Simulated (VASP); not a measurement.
# NaSbF6 (Pa-3) in VASP: single point with PBE

Aim: the single point of NaSbF6 with PBE.

Program: VASP 6.6.1. These are calculated values, not measurements. Logs are shortened: lines on timing, memory, paths and dates and some standing lists are left out, and cuts for length are marked.

### 1 The cell of the first run

Symmetry: Pa-3, No. 205, cubic system. The conventional cell has a = 8.180 Å, b = 8.180 Å, c = 8.180 Å, α = 90.00°, β = 90.00°, γ = 90.00°. Na (site symmetry -3) has 6 F at 2.19 Å within 2.9 Å. Within 2.5 Å of Sb (site symmetry -3) lie 6 F at 1.90 Å. F (site symmetry 1) has 1 Sb at 1.90 Å and 1 Na at 2.19 Å within 2.5 Å.

### 2 Single point, PBE

Contents of INCAR:

```
SYSTEM = NaSbF6
PREC     = Accurate       ! precision mode
ENCUT    = 520            ! plane-wave cutoff, eV
EDIFF    = 1E-6           ! SCF threshold, eV
ISMEAR   = -1             ! smearing method
SIGMA    = 0.02           ! smearing width, eV
LREAL    = Auto         
LASPH    = .True.         ! aspherical terms in the spheres
NELM     = 100            ! most SCF steps
ALGO     = Fast           ! electronic algorithm
ISIF     = 2              ! what is computed and relaxed
LWAVE    = .False.        ! write WAVECAR
LCHARG   = .False.        ! write CHGCAR
GGA      = PE             ! functional
NBANDS   = 130            ! bands
```

Contents of KPOINTS:

```
regular mesh
0
Gamma
  3 3 3
  0 0 0
```

Contents of POSCAR:

```
NaSbF6
1.0
    8.1800000000      0.0000000000      0.0000000000
    0.0000000000      8.1800000000      0.0000000000
    0.0000000000      0.0000000000      8.1800000000
Na Sb F
4 4 24
Direct
    0.5000000000      0.5000000000      0.5000000000
    0.0000000000      0.5000000000      0.0000000000
    0.0000000000      0.0000000000      0.5000000000
    0.5000000000      0.0000000000      0.0000000000
    0.0000000000      0.0000000000      0.0000000000
    0.5000000000      0.0000000000      0.5000000000
    0.5000000000      0.5000000000      0.0000000000
    0.0000000000      0.5000000000      0.5000000000
    0.9984760774      0.0013045842      0.2326825130
    0.5015239226      0.9986954158      0.7326825130
    0.4984760774      0.4986954158      0.7673174870
    0.0015239226      0.5013045842      0.2673174870
    0.2326825130      0.9984760774      0.0013045842
    0.7326825130      0.5015239226      0.9986954158
    0.7673174870      0.4984760774      0.4986954158
    0.2673174870      0.0015239226      0.5013045842
    0.0013045842      0.2326825130      0.9984760774
    0.9986954158      0.7326825130      0.5015239226
    0.4986954158      0.7673174870      0.4984760774
    0.5013045842      0.2673174870      0.0015239226
    0.0015239226      0.9986954158      0.7673174870
    0.4984760774      0.0013045842      0.2673174870
    0.5015239226      0.5013045842      0.2326825130
    0.9984760774      0.4986954158      0.7326825130
    0.7673174870      0.0015239226      0.9986954158
    0.2673174870      0.4984760774      0.0013045842
    0.2326825130      0.5015239226      0.5013045842
    0.7326825130      0.9984760774      0.4986954158
    0.9986954158      0.7673174870      0.0015239226
    0.0013045842      0.2673174870      0.4984760774
    0.5013045842      0.2326825130      0.5015239226
    0.4986954158      0.7326825130      0.9984760774
```

Potentials or basis: VASP PAW PBE potentials, release 64 (Na_pv, Sb, F).

Started as:

```sh
cat potpaw_PBE.64/Na_pv/POTCAR potpaw_PBE.64/Sb/POTCAR potpaw_PBE.64/F/POTCAR > POTCAR
mpirun -np 1 vasp_std > vasp.out
```

OUTCAR:

```text
SYSTEM = NaSbF6
   PREC = Accurate
   ENCUT = 520
   EDIFF = 1E-6
   ISMEAR = -1
   LREAL = Auto
   LASPH = .True.
   NELM = 100
   ISIF = 2
   GGA = PE

 ion  position               nearest neighbor table
   1  0.500  0.500  0.500-  11 2.19  15 2.19  19 2.19  23 2.19  27 2.19  31 2.19
   2  0.000  0.500  0.000-  12 2.19  14 2.19  17 2.19  24 2.19  26 2.19  29 2.19
   3  0.000  0.000  0.500-   9 2.19  16 2.19  18 2.19  21 2.19  28 2.19  30 2.19
   4  0.500  0.000  0.000-  10 2.19  13 2.19  20 2.19  22 2.19  25 2.19  32 2.19
   5  0.000  0.000  0.000-   9 1.90  13 1.90  17 1.90  21 1.90  25 1.90  29 1.90
   6  0.500  0.000  0.500-  10 1.90  16 1.90  19 1.90  22 1.90  28 1.90  31 1.90
   7  0.500  0.500  0.000-  11 1.90  14 1.90  20 1.90  23 1.90  26 1.90  32 1.90
   8  0.000  0.500  0.500-  12 1.90  15 1.90  18 1.90  24 1.90  27 1.90  30 1.90
   9  0.998  0.001  0.233-   5 1.90   3 2.19
  10  0.502  0.999  0.733-   6 1.90   4 2.19
  11  0.498  0.499  0.767-   7 1.90   1 2.19
  12  0.002  0.501  0.267-   8 1.90   2 2.19
  13  0.233  0.998  0.001-   5 1.90   4 2.19
  14  0.733  0.502  0.999-   7 1.90   2 2.19
[... 16 lines left out ...]
  31  0.501  0.233  0.502-   6 1.90   1 2.19
  32  0.499  0.733  0.998-   7 1.90   4 2.19

  LATTYP: Found a simple cubic cell.
 ALAT       =     8.1800000000

  Lattice vectors:

 A1 = (   8.1800000000,   0.0000000000,   0.0000000000)
 A2 = (   0.0000000000,   8.1800000000,   0.0000000000)
 A3 = (   0.0000000000,   0.0000000000,   8.1800000000)

Analysis of symmetry for initial positions (statically):
=====================================================================
 Subroutine PRICEL returns:
 Original cell was already a primitive cell.

 Routine SETGRP: Setting up the symmetry group for a
 simple cubic supercell.

 Subroutine GETGRP returns: Found 24 space group operations
 (whereof  6 operations were pure point group operations)
 out of a pool of 48 trial point group operations.

The static configuration has the point symmetry S_6 .
 The point group associated with its full space group is T_h .

Analysis of symmetry for dynamics (positions and initial velocities):
=====================================================================
 Subroutine PRICEL returns:
 Original cell was already a primitive cell.

 Routine SETGRP: Setting up the symmetry group for a
 simple cubic supercell.

 Subroutine GETGRP returns: Found 24 space group operations
 (whereof  6 operations were pure point group operations)
 out of a pool of 48 trial point group operations.

The dynamic configuration has the point symmetry S_6 .
 The point group associated with its full space group is T_h .

 Subroutine INISYM returns: Found 24 space group operations
 (whereof  6 operations are pure point group operations),
 and found     1 'primitive' translations

----------------------------------------------------------------------------------------

                                     Primitive cell

  volume of cell :     547.3434

  direct lattice vectors                    reciprocal lattice vectors
     8.180000000  0.000000000  0.000000000     0.122249389  0.000000000  0.000000000
     0.000000000  8.180000000  0.000000000     0.000000000  0.122249389  0.000000000
     0.000000000  0.000000000  8.180000000     0.000000000  0.000000000  0.122249389

  length of vectors
     8.180000000  8.180000000  8.180000000     0.122249389  0.122249389  0.122249389

  position of ions in fractional coordinates (direct lattice)
     0.500000000  0.500000000  0.500000000
     0.000000000  0.500000000  0.000000000
     0.000000000  0.000000000  0.500000000
     0.500000000  0.000000000  0.000000000
     0.000000000  0.000000000  0.000000000
     0.500000000  0.000000000  0.500000000
[... 24 lines left out ...]
     0.501304584  0.232682513  0.501523923
     0.498695416  0.732682513  0.998476077

  ion indices of the primitive-cell ions
   primitive index   ion index
                 1           1
                 2           2
                 3           3
                 4           4
                 5           5
                 6           6
[... 24 lines left out ...]
                31          31
                32          32

----------------------------------------------------------------------------------------

 KPOINTS: regular mesh

Automatic generation of k-mesh.
 Grid dimensions read from file:
 generate k-points for:    3    3    3

 Generating k-lattice:

  Cartesian coordinates                     Fractional coordinates (reciprocal lattice)
     0.040749796  0.000000000  0.000000000     0.333333333  0.000000000  0.000000000
     0.000000000  0.040749796  0.000000000     0.000000000  0.333333333  0.000000000
     0.000000000  0.000000000  0.040749796     0.000000000  0.000000000  0.333333333

  Length of vectors
     0.040749796  0.040749796  0.040749796

  Shift w.r.t. Gamma in fractional coordinates (k-lattice)
     0.000000000  0.000000000  0.000000000

 Subroutine IBZKPT returns following result:
 ===========================================

 Found      4 irreducible k-points:

 Following reciprocal coordinates:
            Coordinates               Weight
  0.000000  0.000000  0.000000      1.000000
  0.333333  0.000000  0.000000      6.000000
  0.333333  0.333333  0.000000     12.000000
  0.333333  0.333333  0.333333      8.000000
   k-points           NKPTS =      4   k-points in BZ     NKDIM =      4   number of bands    NBANDS=    130
   number of dos      NEDOS =    301   number of ions     NIONS =     32
   total plane-waves  NPLWV = 262144
   dimension x,y,z NGX =    64 NGY =   64 NGZ =   64
   dimension x,y,z NGXF=   128 NGYF=  128 NGZF=  128
   ions per type =               4   4  24
   NGX,Y,Z   is equivalent  to a cutoff of  13.01, 13.01, 13.01 a.u.
   NGXF,Y,Z  is equivalent  to a cutoff of  26.01, 26.01, 26.01 a.u.
 SYSTEM =  NaSbF6
   PREC   = accura    normal or accurate (medium, high low for compatibility)
   ISTART =      0    job   : 0-new  1-cont  2-samecut
   ICHARG =      2    charge: 1-file 2-atom 10-const
   ISPIN  =      1    spin polarized calculation?
   LNONCOLLINEAR =      F non collinear calculations
   LSORBIT =      F    spin-orbit coupling
   LASPH  =      T    aspherical Exc in radial PAW
   ENCUT  =  520.0 eV  38.22 Ry    6.18 a.u.  15.21 15.21 15.21*2*pi/ulx,y,z
   NELM   =    100;   NELMIN=  2; NELMDL= -5     # of ELM steps
   EDIFF  = 0.1E-05   stopping-criterion for ELM
   LREAL  =      T    real-space projection
   EDIFFG = 0.1E-04   stopping-criterion for IOM
   NSW    =      0    number of steps for IOM
   IBRION =     -1    ionic relax: 0-MD 1-quasi-New 2-CG
   NFREE  =      0    steps in history (QN), initial steepest desc. (CG)
   ISIF   =      2    stress and relaxation
   ISYM   =      2    0-nonsym 1-usesym 2-fastsym
   POTIM  = 0.5000    time-step for ionic-motion
   TEBEG  =    0.0;   TEEND  =   0.0 temperature during run
   PSTRESS=    0.0 pullay stress
   NELECT =     216.0000    total number of electrons
   NUPDOWN=      -1.0000    fix difference up-down
   EMIN   =  10.00;   EMAX   =-10.00  energy-range for DOS
   EFERMI =   0.00;   METHOD = LEGACY
   ISMEAR =    -1;   SIGMA  =   0.02  broadening in eV -4-tet -1-fermi 0-gaus
   EFERMI_NEDOS =   21; number of points for ismear=-14 and -15
   IALGO  =     68    algorithm
   IMIX   =      4    mixing-type and parameters
     AMIX     =   0.40;   BMIX     =  1.00
     AMIX_MAG =   1.60;   BMIX_MAG =  1.00
  volume/ion in A,a.u.               =      17.10       115.43
  Fermi-wavevector in a.u.,A,eV,Ry     =   1.200806  2.269194 19.618711  1.441935
  Thomas-Fermi vector in A             =   2.336632
   LORBIT       =      0    0 simple, 1 ext, 2 COOP (PROOUT), +10 PAW based schemes
   GGA     = PE    functional components
   LHFCALC =     F    Hartree Fock is set to
   AEXX    =    0.0000 exact exchange contribution
   IVDW    =     0    specifies the selected vdW correction
   LEPSILON=     F    determine dielectric tensor
   LRPA    =     F    only Hartree local field effects (RPA)
 non-spin polarized calculation
 RMM-DIIS sequential band-by-band and
  energy-cutoff  :      520.00
  volume of cell :      547.34
 maximum number of plane-waves:     14776
 NGX is ok and might be reduce to    64
   NGX = 31   NGY = 31   NGZ = 31

 number of electron     216.0000141 magnetization

 Free energy of the ion-electron system (eV)
  ---------------------------------------------------
  ext. energy  EPLUGINS =         0.00000000
  ---------------------------------------------------
  free energy    TOTEN  =      -145.61649491 eV

  energy without entropy =     -145.61649491  energy(sigma->0) =     -145.61649491

 E-fermi :  -3.0915     XC(G=0):  -7.7174

 val. band max:       -3.6264608483   @ k =   0.0000   0.0000   0.0000
 cond. band min:       1.4146915680   @ k =   0.0000   0.0000   0.0000
 fundamental gap:      5.0411524163
 Fermi energy:        -3.0914847726

 k-point     1 :       0.0000    0.0000    0.0000
  band No.  band energies     occupation
      1     -24.7646      2.00000
      2     -24.6912      2.00000
      3     -24.6912      2.00000
      4     -24.6912      2.00000
      5     -23.9323      2.00000
      6     -23.9323      2.00000
[... 112 lines left out ...]
    119       7.3346      0.00000
    120       7.3361      0.00000

 k-point     2 :       0.3333    0.0000    0.0000
  band No.  band energies     occupation
      1     -24.7550      2.00000
      2     -24.7195      2.00000
      3     -24.7000      2.00000
      4     -24.7000      2.00000
      5     -23.9307      2.00000
      6     -23.9302      2.00000
[... 112 lines left out ...]
    119       7.0726      0.00000
    120       7.0754      0.00000

 k-point     3 :       0.3333    0.3333    0.0000
  band No.  band energies     occupation
      1     -24.7498      2.00000
      2     -24.7231      2.00000
      3     -24.7231      2.00000
      4     -24.7136      2.00000
      5     -23.9286      2.00000
      6     -23.9257      2.00000
[... 112 lines left out ...]
    119       7.1097      0.00000
    120       7.2698      0.00000

 k-point     4 :       0.3333    0.3333    0.3333
  band No.  band energies     occupation
      1     -24.7486      2.00000
      2     -24.7311      2.00000
      3     -24.7311      2.00000
      4     -24.7311      2.00000
      5     -23.9302      2.00000
      6     -23.9302      2.00000
[... 112 lines left out ...]
    119       7.1673      0.00000
    120       7.4323      0.00000
 [bands above 120 left out]

------------------------ aborting loop because EDIFF is reached ----------------------------------------

  FORCE on cell =-STRESS in cart. coord.  units (eV):
  Direction    XX          YY          ZZ          XY          YZ          ZX
  --------------------------------------------------------------------------------------
  -------------------------------------------------------------------------------------
  Total       12.2987184     12.2987184     12.2987184     -0.0000000      0.0000000     -0.0000000
  in kB       36.0006654     36.0006654     36.0006654     -0.0000000      0.0000000     -0.0000000
  external PRESSURE =      36.0006654 kB  Pullay stress =       0.0000000 kB

 VOLUME and BASIS-vectors are now :
 -----------------------------------------------------------------------------
  energy-cutoff  :      520.00
  volume of cell :      547.34
      direct lattice vectors                 reciprocal lattice vectors
     8.180000000  0.000000000  0.000000000     0.122249389  0.000000000  0.000000000
     0.000000000  8.180000000  0.000000000     0.000000000  0.122249389  0.000000000
     0.000000000  0.000000000  8.180000000     0.000000000  0.000000000  0.122249389

 POSITION                                       TOTAL-FORCE (eV/Angst)
 -----------------------------------------------------------------------------------
      4.09000      4.09000      4.09000        -0.000000      0.000000      0.000000
      0.00000      4.09000      0.00000        -0.000000      0.000000      0.000000
      0.00000      0.00000      4.09000        -0.000000      0.000000      0.000000
      4.09000      0.00000      0.00000        -0.000000      0.000000      0.000000
      0.00000      0.00000      0.00000        -0.000000      0.000000      0.000000
      4.09000      0.00000      4.09000        -0.000000      0.000000      0.000000
[... 24 lines left out ...]
      4.10067      1.90334      4.10247         0.002215      0.019456     -0.005678
      4.07933      5.99334      8.16753        -0.002215      0.019456      0.005678
 -----------------------------------------------------------------------------------
    total drift:                                0.000000      0.000000      0.000000

  FREE ENERGIE OF THE ION-ELECTRON SYSTEM (eV)
  ---------------------------------------------------
  free  energy   TOTEN  =      -145.6164949114 eV

  energy  without entropy=     -145.6164949114  energy(sigma->0) =     -145.61649491
```

Run time: 4.7 min. Hardware: 1 thread of Intel Xeon 6975P-C (Granite Rapids), shared host; peak memory 0.66 GiB.

Results:

| Quantity | Value |
| --- | --- |
| Free energy | -145.6165 eV |
| Pressure | 3.6 GPa |
| Largest force | 0.020 eV/Å |
| Band gap on the k mesh | 5.04 eV |

Forces on the atoms (eV/Å):
```
Na   0.000  0.000  0.000
Na   0.000  0.000  0.000
Na   0.000  0.000  0.000
Na   0.000  0.000  0.000
Sb   0.000  0.000  0.000
Sb   0.000  0.000  0.000
Sb   0.000  0.000  0.000
Sb   0.000  0.000  0.000
F    0.006  0.002  0.019
F   -0.006 -0.002  0.019
F    0.006 -0.002 -0.019
F   -0.006  0.002 -0.019
F    0.019  0.006  0.002
F    0.019 -0.006 -0.002
F   -0.019  0.006 -0.002
F   -0.019 -0.006  0.002
F    0.002  0.019  0.006
F   -0.002  0.019 -0.006
F   -0.002 -0.019  0.006
F    0.002 -0.019 -0.006
F   -0.006 -0.002 -0.019
F    0.006  0.002 -0.019
F   -0.006  0.002  0.019
F    0.006 -0.002  0.019
F   -0.019 -0.006 -0.002
F   -0.019  0.006  0.002
F    0.019 -0.006  0.002
F    0.019  0.006 -0.002
F   -0.002 -0.019 -0.006
F    0.002 -0.019  0.006
F    0.002  0.019 -0.006
F   -0.002  0.019  0.006
```

Levels at points of the mesh, in eV from the valence-band top:
| k point | band 106 | band 107 | band 108 | band 109 | band 110 | band 111 |
| --- | --- | --- | --- | --- | --- | --- |
| (0.00, 0.00, 0.00) | 0.00 | 0.00 | 0.00 | 5.04 | 5.97 | 5.97 |

Caveat: the cell stands under pressure; spin-orbit coupling is left out, which moves the levels of the heavy elements; an odd mesh through Γ misses points on the zone boundary, where band edges can lie.
